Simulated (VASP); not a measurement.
# LiCaSc: electronic free energy of the static lattice less the lowest against volume, fitted and tested on a withheld row

System: LiCaSc, 1 Li, 1 Ca and 1 Sc in the cell, space group Amm2. From the study “LiCaSc with LDA: from relaxation to properties”.

Method: LDA; plane waves and PAW (Li_sv, Ca_sv, Sc_sv); invented cell (VASP 6.6.1). Settings shared by all rows: PAW datasets (Li_sv, Ca_sv, Sc_sv), PAW release LDA 64, 8×5×5 k-mesh, ENCUT 650 eV, ISMEAR 1, SIGMA 0.2 eV. The k-sampling is coarse for a metal, so the Fermi level, pressures and the shape of the cell carry errors. All values are for a static lattice at zero temperature.

Each row is one run; the cell is scaled evenly and the fractional positions agree within 0.0002.

Results; the value marked ? is withheld:

| volume (Å³/atom) | electronic free energy of the static lattice less the lowest (meV/atom) |
| --- | --- |
| 23.902 | 7.858 |
| 24.41 | ? |
| 24.919 | 0.891 |
| 25.427 | 0.000 |
| 25.936 | 0.664 |
| 26.445 | 2.743 |
| 26.953 | 6.115 |

**Question.** Fit the rows given and predict the electronic free energy of the static lattice less the lowest at volume = 24.41 Å³/atom.

**Law.** Energy against volume follows the Birch–Murnaghan form, which is a polynomial in the Eulerian strain: third order, a cubic in t = (V/25.427)^(−2/3) − 1. In symbols, E = c0 + c1 t + c2 t² + c3 t³, with electronic free energy of the static lattice less the lowest in meV/atom.

**Fit.** Least squares on 6 rows gives c0 = 0.0038584, c1 = 6.91907, c2 = 4331.97 and c3 = -1514.96.

| volume (Å³/atom) | t | computed | fit | computed − fit |
| --- | --- | --- | --- | --- |
| 23.902 | 0.042095 | 7.858 | 7.8583 | -0.0003 |
| 24.919 | 0.013545 | 0.891 | 0.8886 | 0.0024 |
| 25.427 | 0 | 0.000 | 0.0039 | -0.0039 |
| 25.936 | -0.013127 | 0.664 | 0.6629 | 0.0011 |
| 26.445 | -0.025831 | 2.743 | 2.7417 | 0.0013 |
| 26.953 | -0.03811 | 6.115 | 6.1157 | -0.0007 |

The slope vanishes at t = -7.98e-4, so the minimum lies at V = 25.427 × (1 + t)^(−3/2) = 25.46 Å³/atom. There B = V d²E/dV² = (4/9)(1 + t)² (d²E/dt²) / V = 24.2 GPa.

Shape and fractional positions are held, so this modulus can lie above that of a cell free to relax.

**Prediction.** At volume = 24.41 Å³/atom, t = 0.027586, so the law predicts 3.4595 meV/atom. The computed value is 3.454 meV/atom, 0.0055 below the prediction. The row lies between fitted rows, so this is an interpolation. The miss is 2.7 times the rms residual of the fit, 0.0020.

Measured cost of this study's runs, whether or not they are used above (VASP, SCF, LDA, LiCaSc, 3 atoms, k-mesh 8×5×5, cutoff 650 eV): 7 runs, 57 to 80 s each, on 1 MPI rank of Intel Xeon Platinum 8375C at 2.90GHz (Ice Lake), shared host.

[Hosts, paths, dates, database ids (printed as entryN), source tags and the programs' standing remarks are cut or masked in the printed files.]

[A measured line is paired with the nearest computed mode of its activity, which favours agreement.]

[In band tables of VASP the shares of atoms and orbitals are scaled to a sum of 1 inside the atoms' spheres.]
